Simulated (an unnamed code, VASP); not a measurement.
## Si10BC183 (annealed Voronoi polycrystal of C with 5 % Si on C sites (3 grains at the start)) in two plane-wave programs

Aim: how closely do two programs agree when they are given the same cell, functional and k mesh? Of the first pair: The structure shown is the start of the unnamed-code relaxation below; VASP solves that cell, so the two are compared at the walk's first step.

Main program and level: unnamed code; plane waves, with VASP 6.6.1 beside it; PBE.

### Step 1. Set-up

The cell holds 194 atoms: 183 C, 10 Si and 1 B. Its edges and angles: a = 13.252 Å, b = 10.434 Å, c = 11.146 Å, α = 90.0°, β = 90.0°, γ = 90.0°. It derives from C (diamond C). As first built, before any earlier steps moved the atoms or strained the cell (in the runner's words): 3 grains of diamond C (a = 3.566 A), 5 % of C replaced at random by Si at random centres and orientations, cut by Voronoi cells in a periodic box, atoms closer than 1.11 A removed; annealed 10 ps at 2550 K with the Tersoff potential (Tersoff, Phys. Rev. B 39, 5566 (1989)), cooled to 300 K. . Nearest the centre at fractional (0.435, 0.955, 0.725): B194 at 0.00 Å, C127 at 1.42 Å, C179 at 1.42 Å, C175 at 1.55 Å, C182 at 2.38 Å, C60 at 2.39 Å, Si193 at 2.42 Å, C181 at 2.49 Å.

### Step 2. The unnamed code: relaxation, PBE

The unnamed code runs on its default PAW (the set named soft_2) files.

The two programs are compared at the cell with which this relaxation starts, whose forces are those of its first step.

Contents of input.yaml:

```yaml
crystal:
  lattice:
    - [13.25235, 0.0, 0.0]
    - [0.0, 10.43381, 0.0]
    - [0.0, 0.0, 11.14608]
  atoms:
    - { symbol: C, position: [0.99006, 0.19812, 0.52375] }
    - { symbol: C, position: [0.91279, 0.56831, 0.06355] }
[... 57 atom lines left out ...]
    - { symbol: C, position: [0.90597, 0.51032, 0.83901] }
    - { symbol: C, position: [0.17798, 0.0521, 0.19412] }
    - { symbol: C, position: [0.1972, 0.96307, 0.09547] }
    - { symbol: C, position: [0.09074, 0.76608, 0.59137] }
    - { symbol: C, position: [0.15833, 0.68702, 0.53345] }
[... 18 atom lines left out ...]
    - { symbol: C, position: [0.40066, 0.82345, 0.31093] }
[... 16 atom lines left out ...]
    - { symbol: C, position: [0.37995, 0.3686, 0.12876] }
[... 4 atom lines left out ...]
    - { symbol: C, position: [0.05299, 0.85318, 0.19068] }
[... 1 atom line left out ...]
    - { symbol: C, position: [0.47715, 0.69543, 0.99602] }
[... 11 atom lines left out ...]
    - { symbol: C, position: [0.10029, 0.61792, 0.87972] }
[... 5 atom lines left out ...]
    - { symbol: C, position: [0.93304, 0.08739, 0.83296] }
[... 1 atom line left out ...]
    - { symbol: C, position: [0.6858, 0.03302, 0.81202] }
[... 1 atom line left out ...]
    - { symbol: C, position: [0.76262, 0.03953, 0.58245] }
[... 2 atom lines left out ...]
    - { symbol: C, position: [0.78244, 0.26838, 0.85532] }
    - { symbol: Si, position: [0.7019, 0.15624, 0.69454] }
    - { symbol: C, position: [0.5619, 0.20862, 0.67307] }
    - { symbol: C, position: [0.70007, 0.35335, 0.85292] }
[... 2 atom lines left out ...]
    - { symbol: C, position: [0.5225, 0.16881, 0.97168] }
[... 1 atom line left out ...]
    - { symbol: C, position: [0.45058, 0.35981, 0.89579] }
    - { symbol: C, position: [0.4266, 0.11722, 0.90687] }
    - { symbol: C, position: [0.36449, 0.25804, 0.90667] }
    - { symbol: C, position: [0.66674, 0.9728, 0.55453] }
[... 2 atom lines left out ...]
    - { symbol: C, position: [0.47571, 0.40424, 0.75678] }
[... 1 atom line left out ...]
    - { symbol: C, position: [0.39987, 0.34599, 0.46602] }
    - { symbol: C, position: [0.32078, 0.082, 0.48966] }
    - { symbol: C, position: [0.4438, 0.19371, 0.6888] }
    - { symbol: C, position: [0.38725, 0.32628, 0.69833] }
[... 9 atom lines left out ...]
    - { symbol: C, position: [0.15048, 0.26889, 0.67227] }
[... 6 atom lines left out ...]
    - { symbol: C, position: [0.82437, 0.92062, 0.06498] }
    - { symbol: C, position: [0.7314, 0.94049, 0.9977] }
[... 1 atom line left out ...]
    - { symbol: C, position: [0.89578, 0.96463, 0.97015] }
    - { symbol: C, position: [0.90693, 0.98193, 0.43934] }
    - { symbol: C, position: [0.80078, 0.68733, 0.66768] }
    - { symbol: C, position: [0.92063, 0.85456, 0.75349] }
    - { symbol: C, position: [0.91194, 0.95497, 0.8435] }
[... 1 atom line left out ...]
    - { symbol: C, position: [0.63276, 0.87875, 0.65564] }
    - { symbol: C, position: [0.58238, 0.62396, 0.71004] }
    - { symbol: C, position: [0.767, 0.61731, 0.76482] }
    - { symbol: C, position: [0.59879, 0.83921, 0.88081] }
    - { symbol: C, position: [0.39874, 0.98498, 0.95917] }
    - { symbol: C, position: [0.63739, 0.91433, 0.77865] }
[... 3 atom lines left out ...]
    - { symbol: C, position: [0.87715, 0.85885, 0.40181] }
[... 5 atom lines left out ...]
    - { symbol: C, position: [0.43124, 0.04386, 0.51746] }
    - { symbol: C, position: [0.38894, 0.74009, 0.67682] }
    - { symbol: C, position: [0.11828, 0.90908, 0.57529] }
kpoints:
  mp_grid: { grid: [1, 1, 1] }
hamiltonian:
  xc: pbe
scf:
  occupations: { method: fermi_dirac, width: 0.05 }
output:
  forces: true
  eigenvalues: true
relax:
  f_tol: 0.05
  max_steps: 90
```

Run with:

```sh
> dft run input.yaml --threads 4 --pin off --max-ram 8192MiB --backend cpu --events-out ev --progress --plain --runs-dir out
```

Numbers of over 12 decimals in the logs are rounded to 6 here.

The log of the run:

```text
Engine: dft, x86_64-unknown-linux-gnu
Pseudopotentials: kind: paw
Pseudopotential: C, paw, valence charge 4, recommended cutoff 420 eV (normal), C.paw
Pseudopotential: Si, paw, valence charge 4, recommended cutoff 420 eV (normal), Si.paw
Pseudopotential: B, paw, valence charge 3, recommended cutoff 420 eV (normal), B.paw
Functional definition: PBE
  parameter kappa = 0.804
  parameter beta = 0.066725
  exchange = pbe_x(kappa = kappa, mu = beta*pi^2/3)
  correlation = pbe_c(beta = beta)
Crystal: 194 atoms, lattice volume = 1541.196 Å³
Basis set: ecut = 420 eV, 30163 PW (Γ), exchange–correlation on 180×144×150 points (8 copies of the dense FFT grid, shifted against one another)
Bands: 582, of which v1, the nominal top of the filled ones, is band 388 counted from 1 (387 counted from 0)
Symmetry: 1 space group operations
Space group: P1 (ITA 1), of the structure as read, at distance tolerance 1.2e-4 Å
k-points: 1
Non-local potential: C, projectors of the file, l = 0: 2, l = 1: 2, l = 2: 1
Non-local potential: Si, projectors of the file, l = 0: 2, l = 1: 2, l = 2: 2
Non-local potential: B, projectors of the file, l = 0: 2, l = 1: 2, l = 2: 1
PAW form: soft (Blöchl's): semilocal exchange-correlation on the pseudo side does not see the compensation charge
PAW one-centre angular grid: C, 110 points (default); XC on 64 Gauss nodes
PAW one-centre angular grid: Si, 110 points (default); XC on 64 Gauss nodes
PAW one-centre angular grid: B, 110 points (default); XC on 64 Gauss nodes
Initial density: superposition of atomic densities (neutral atoms: chi_scale 0, normalization atom), corrected by the library's trained network
Initial wavefunctions: pseudopotential atomic-orbital guess
Functional: x = pbe(κ = 0.804, μ = 0.219515), c = pbe(β = 0.066725)
SCF iter   1: F=—  HF=-52289.417189 eV  |F-HF|=—  |Δ(HF+E_count)|=         —  Δρ=1.38e-2  dr2=5.18e0  ethr=1.77e-3  ⟨swp⟩=6.0  Hψ=2632  notcnv=0  defer=102
preconditioner: auto → LDOS  [metal: Δε(μ)=0.106 eV  Ē_g=14.298 eV  σ=0.050 eV  W_gap=0.42  n_scr=362 (ndim 8)  ℏωp=26.3 eV  f_vac=0.012  D(μ)=20.70/eV (n_scr^D=98)  β→1.0]
SCF iter   2: F=—  HF=-52289.217637 eV  |F-HF|=—  |Δ(HF+E_count)|=   2.00e-1  Δρ=9.33e-3  dr2=3.03e0  ethr=6.68e-4  ⟨swp⟩=2.0  Hψ=925  notcnv=0  defer=172
SCF iter   3: F=—  HF=-52288.664939 eV  |F-HF|=—  |Δ(HF+E_count)|=   5.53e-1  Δρ=3.21e-3  dr2=3.21e-1  ethr=3.91e-4  ⟨swp⟩=2.0  Hψ=735  notcnv=0  defer=172
SCF iter   4: F=—  HF=-52288.611802 eV  |F-HF|=—  |Δ(HF+E_count)|=   5.31e-2  Δρ=1.08e-3  dr2=3.20e-2  ethr=4.14e-5  ⟨swp⟩=2.0  Hψ=730  notcnv=0  defer=172
SCF iter   5: F=—  HF=-52288.608133 eV  |F-HF|=—  |Δ(HF+E_count)|=   3.67e-3  Δρ=5.03e-4  dr2=6.30e-3  ethr=4.13e-6  ⟨swp⟩=2.0  Hψ=868  notcnv=0  defer=172
SCF iter   6: F=—  HF=-52288.607754 eV  |F-HF|=—  |Δ(HF+E_count)|=   3.79e-4  Δρ=2.55e-4  dr2=1.49e-3  ethr=8.13e-7  ⟨swp⟩=2.0  Hψ=638  notcnv=0  defer=172
SCF iter   7: F=—  HF=-52288.607659 eV  |F-HF|=—  |Δ(HF+E_count)|=   9.45e-5  Δρ=1.30e-4  dr2=3.87e-4  ethr=1.92e-7  ⟨swp⟩=2.0  Hψ=713  notcnv=0  defer=172
SCF iter   8: F=—  HF=-52288.607627 eV  |F-HF|=—  |Δ(HF+E_count)|=   3.18e-5  Δρ=6.75e-5  dr2=1.03e-4  ethr=4.99e-8  ⟨swp⟩=2.0  Hψ=639  notcnv=0  defer=172
SCF iter   9: F=-52288.607595 eV  HF=-52288.607618 eV  |F-HF|=2.32e-5  |Δ(HF+E_count)|=   9.31e-6  Δρ=3.58e-5  dr2=3.00e-5  ethr=8.06e-9  ⟨swp⟩=13.0  Hψ=3527  notcnv=0
SCF 1 converged in 9 iterations: F = -52288.607595 eV  dr2 = 3.00e-5
  greatest PAW one-centre occupation: 0.695 electrons in one spin orbital (limit 2), on the C atom at site 7 (counted from 0), in its partial waves of l = 0
relax step   1: F+E_penalty+E_count = -52288.60759474 eV  Δ(F+E_penalty+E_count) = +0.000e0 eV  max|allowed force component| = 3.413e0 eV/Å  Δτ_max = 0.0000 Å  (9 SCF iters, dr2 threshold 6.25e-5 eV, accepted)
Initial density: handed on by an earlier stage of this run
Initial wavefunctions: those handed on with the density
iter 1 solved again at ethr=3.36e-5 eV; its pass at ethr=3.10e-3 eV (dr2=2.60e-1 eV) is discarded
SCF iter   1: F=—  HF=-52289.013557 eV  |F-HF|=—  |Δ(HF+E_count)|=         —  Δρ=3.73e-3  dr2=2.49e-1  ethr=3.36e-5  ⟨swp⟩=2.0  Hψ=1488  notcnv=0  defer=172
preconditioner: auto → LDOS  [insulator: Δε(μ)=0.136 eV  Ē_g=14.276 eV  σ=0.050 eV  W_gap=0.51  n_scr=362 (ndim 8)  ℏωp=26.3 eV  f_vac=0.014  D(μ)=21.97/eV (n_scr^D=106)  ε∞_Penn≈4.4  β→1.0]
SCF iter   2: F=—  HF=-52288.975340 eV  |F-HF|=—  |Δ(HF+E_count)|=   3.82e-2  Δρ=1.72e-3  dr2=7.37e-2  ethr=3.21e-5  ⟨swp⟩=2.0  Hψ=799  notcnv=0  defer=172
SCF iter   3: F=—  HF=-52288.954902 eV  |F-HF|=—  |Δ(HF+E_count)|=   2.04e-2  Δρ=4.60e-4  dr2=6.30e-3  ethr=9.51e-6  ⟨swp⟩=2.0  Hψ=870  notcnv=0  defer=172
SCF iter   4: F=—  HF=-52288.953518 eV  |F-HF|=—  |Δ(HF+E_count)|=   1.38e-3  Δρ=1.37e-4  dr2=4.83e-4  ethr=8.12e-7  ⟨swp⟩=2.0  Hψ=764  notcnv=0  defer=172
[...]
- { symbol: C, position: [0.451797, 0.924870, 0.050129] }
    - { symbol: C, position: [0.226140, 0.743193, 0.431329] }
    - { symbol: C, position: [0.203974, 0.642231, 0.337491] }
    - { symbol: C, position: [0.195348, 0.508818, 0.348369] }
    - { symbol: C, position: [0.202587, 0.438266, 0.240435] }
    - { symbol: C, position: [0.183578, 0.694392, 0.227155] }
    - { symbol: C, position: [0.205471, 0.625876, 0.120058] }
    - { symbol: C, position: [0.572584, 0.936020, 0.229068] }
    - { symbol: Si, position: [0.613943, 0.794637, 0.141610] }
    - { symbol: C, position: [0.469255, 0.781615, 0.098324] }
    - { symbol: C, position: [0.417885, 0.591133, 0.228367] }
    - { symbol: C, position: [0.453185, 0.491986, 0.132637] }
    - { symbol: C, position: [0.379894, 0.369087, 0.128972] }
    - { symbol: C, position: [0.224989, 0.494929, 0.128682] }
    - { symbol: C, position: [0.235769, 0.308081, 0.254396] }
    - { symbol: Si, position: [0.196896, 0.212356, 0.121323] }
    - { symbol: C, position: [0.281256, 0.891416, 0.112269] }
    - { symbol: C, position: [0.053293, 0.853319, 0.189655] }
    - { symbol: C, position: [0.554280, 0.576639, 0.964655] }
    - { symbol: C, position: [0.478491, 0.693973, 0.997465] }
    - { symbol: C, position: [0.299384, 0.425653, 0.047012] }
    - { symbol: C, position: [0.449478, 0.558039, 0.00927756] }
    - { symbol: C, position: [0.379029, 0.477353, 0.945204] }
    - { symbol: C, position: [0.314681, 0.284996, 0.030906] }
    - { symbol: C, position: [0.538051, 0.623962, 0.832941] }
    - { symbol: C, position: [0.642608, 0.357726, 0.974947] }
[...]
- { symbol: Si, position: [0.292315, 0.508740, 0.819534] }
[...]
- { symbol: Si, position: [0.701197, 0.154970, 0.694784] }
[...]
- { symbol: Si, position: [0.317014, 0.882269, 0.865175] }
    - { symbol: C, position: [0.876148, 0.858415, 0.401717] }
    - { symbol: C, position: [0.616392, 0.022732, 0.455163] }
    - { symbol: C, position: [0.613555, 0.742378, 0.618556] }
    - { symbol: C, position: [0.420024, 0.934039, 0.596660] }
    - { symbol: B, position: [0.440812, 0.952534, 0.727772] }
    - { symbol: C, position: [0.189221, 0.976523, 0.644799] }
    - { symbol: C, position: [0.430524, 0.042495, 0.516025] }
    - { symbol: C, position: [0.389059, 0.737554, 0.677473] }
    - { symbol: C, position: [0.119016, 0.910473, 0.574905] }
```

Run time: 3.9 min. Hardware: 4 threads of Intel Xeon Platinum 8259CL at 2.50GHz (Skylake/Cascade Lake), shared host; peak memory 2.6 GiB.

### Step 3. VASP: single point, PBE, start cell, pair 1

The same cell, functional, mesh and smearing now go to VASP, with its own data sets.

Lines of VASP's logs that name or quote its potential files are left out.

Contents of INCAR:

```
SYSTEM = Si10BC183
PREC = Accurate
ENCUT = 520
EDIFF = 1E-06
NELM = 120
ISMEAR = -1
SIGMA = 0.05
LREAL = Auto
ALGO = Normal
GGA = PE
NBANDS = 523
LORBIT = 11
LWAVE = .FALSE.
LCHARG = .FALSE.
ISIF = 2
LASPH = .TRUE.
GGA_COMPAT = .FALSE.
```

Contents of POSCAR:

```
Si10BC183
1.0
   13.2523500000      0.0000000000      0.0000000000
    0.0000000000     10.4338100000      0.0000000000
    0.0000000000      0.0000000000     11.1460800000
C Si B
183 10 1
Direct
    0.9900583670      0.1981155494      0.5237536425
    0.9127890525      0.5683063042      0.0635470049
[... 57 atom lines left out ...]
    0.3855618060      0.8108734968      0.5684958299
    0.3515074685      0.7506078796      0.4456813517
    0.5029296691      0.0173762029      0.4139482222
    0.5055480726      0.8888795176      0.3451617071
    0.3779782454      0.6002697001      0.6895338989
[... 18 atom lines left out ...]
    0.4510294401      0.9238906976      0.0504930882
[... 16 atom lines left out ...]
    0.4771531087      0.6954314867      0.9960183311
[... 4 atom lines left out ...]
    0.5372330190      0.6263771336      0.8315479523
[... 1 atom line left out ...]
    0.2844174807      0.7952224547      0.0114300274
[... 11 atom lines left out ...]
    0.6858028953      0.0330176609      0.8120164219
[... 5 atom lines left out ...]
    0.5619003422      0.2086198618      0.6730707119
[... 1 atom line left out ...]
    0.4332590069      0.0816767796      0.7714191895
[... 1 atom line left out ...]
    0.5225035560      0.1688069842      0.9716779352
[... 2 atom lines left out ...]
    0.4266035835      0.1172246763      0.9068659116
    0.3644862987      0.2580361345      0.9066685328
    0.6667421250      0.9727990063      0.5545267933
    0.4856195316      0.1688069842      0.5688726440
[... 2 atom lines left out ...]
    0.4977532287      0.2800990242      0.4762212365
[... 1 atom line left out ...]
    0.3207808426      0.0820026433      0.4896609391
    0.4438005335      0.1937068051      0.6887982143
    0.3872520723      0.3262758283      0.6983262277
    0.3007164767      0.3141709500      0.7980114982
[... 2 atom lines left out ...]
    0.2357770509      0.0864401403      0.5690520793
[... 1 atom line left out ...]
    0.4796205956      0.5509301013      0.7405473494
    0.2049221459      0.9382478692      0.7747477140
    0.1628616811      0.0103413806      0.8736883281
    0.1616317106      0.1454406396      0.8715979071
[... 9 atom lines left out ...]
    0.6548272571      0.8470443683      0.9867325553
[... 6 atom lines left out ...]
    0.6327632458      0.8787489901      0.6556385743
    0.5823797289      0.6239619084      0.7100433516
[... 1 atom line left out ...]
    0.5987919124      0.8392140551      0.8808119088
    0.3987368278      0.9849805584      0.9591712961
    0.6373888405      0.9143256394      0.7786504314
    0.5012469487      0.7563967525      0.8703777472
    0.4232607802      0.8196526485      0.7797898454
[... 1 atom line left out ...]
    0.6166906247      0.0227817068      0.4547338616
    0.6140495837      0.7429213298      0.6176700688
    0.4205216433      0.9363214396      0.5998162583
    0.1873403585      0.9751567261      0.6456081421
    0.4312367241      0.0438574212      0.5174644359
    0.3889423385      0.7400939829      0.6768209092
[... 3 atom lines left out ...]
    0.5734530102      0.7648021193      0.4470002010
[... 5 atom lines left out ...]
    0.7018981539      0.1562420631      0.6945401433
    0.3118692156      0.8797265812      0.8688435755
    0.4345870732      0.9549531763      0.7249544234
```

Contents of KPOINTS:

```
Automatic mesh
0
Gamma
1 1 1
0 0 0
```

The projector-augmented-wave data sets are C, Si and B (PBE family, release 64).

Run with:

```sh
> export OMP_NUM_THREADS=3
> mpirun -np 1 vasp_gam
```

The log of the run:

```text
[banner, memory and clock lines left out]
running    1 mpi-ranks, on    1 nodes
[...]
Offloading initialized ...    1 GPUs detected
[...]
LDA part: xc-table for (Slater+PW92), standard interpolation
 POSCAR, INCAR and KPOINTS ok, starting setup
[...]
entering main loop
       N       E                     dE             d eps       ncg     rms          rms(c)
DAV:   1     0.527314332630E+04    0.52731E+04   -0.45292E+05  1054   0.149E+03
DAV:   2    -0.115594597522E+04   -0.64291E+04   -0.60438E+04  1305   0.337E+02
DAV:   3    -0.168107439516E+04   -0.52513E+03   -0.50872E+03  1284   0.926E+01
DAV:   4    -0.169678813692E+04   -0.15714E+02   -0.15562E+02  1252   0.170E+01
[...]
DAV:  19    -0.160161639924E+04   -0.36387E-05   -0.16771E-05  1180   0.581E-03    0.534E-03
DAV:  20    -0.160161640057E+04   -0.13326E-05   -0.45348E-06  1060   0.305E-03    0.227E-03
DAV:  21    -0.160161640079E+04   -0.22306E-06   -0.71487E-07   732   0.126E-03
   1 F= -.16016164E+04 E0= -.16015250E+04  d E =-.182850E+00
```

Hardware: 1 × NVIDIA H100 80GB HBM3 (shared with other runs) with 1 MPI rank × 3 threads of AMD EPYC 7R13 (Zen 3), shared host.

From OUTCAR (step 3):

```text
  FREE ENERGIE OF THE ION-ELECTRON SYSTEM (eV)
  ---------------------------------------------------
  free  energy   TOTEN  =     -1601.6164007930 eV

  energy  without entropy=    -1601.4335512397  energy(sigma->0) =    -1601.52497602
```

This run has no spin polarisation. Its electron count is odd, so without a moment it is a metal by construction.

(Continued in part 2 of 2.)

[Lines on the potential files, build, host, timing and source positions are cut from VASP's logs without a mark.]

[Logs are printed without paths, hosts, clocks, repeated set-up lines and the standing remarks that a program may print on its own settings, such as how far it seeks lower states.]

[Hosts, paths, dates, database ids (printed as entryN), source tags and the programs' standing remarks are cut or masked in the printed files.]

[VASP runs that did not converge can be left out without a line of their own.]
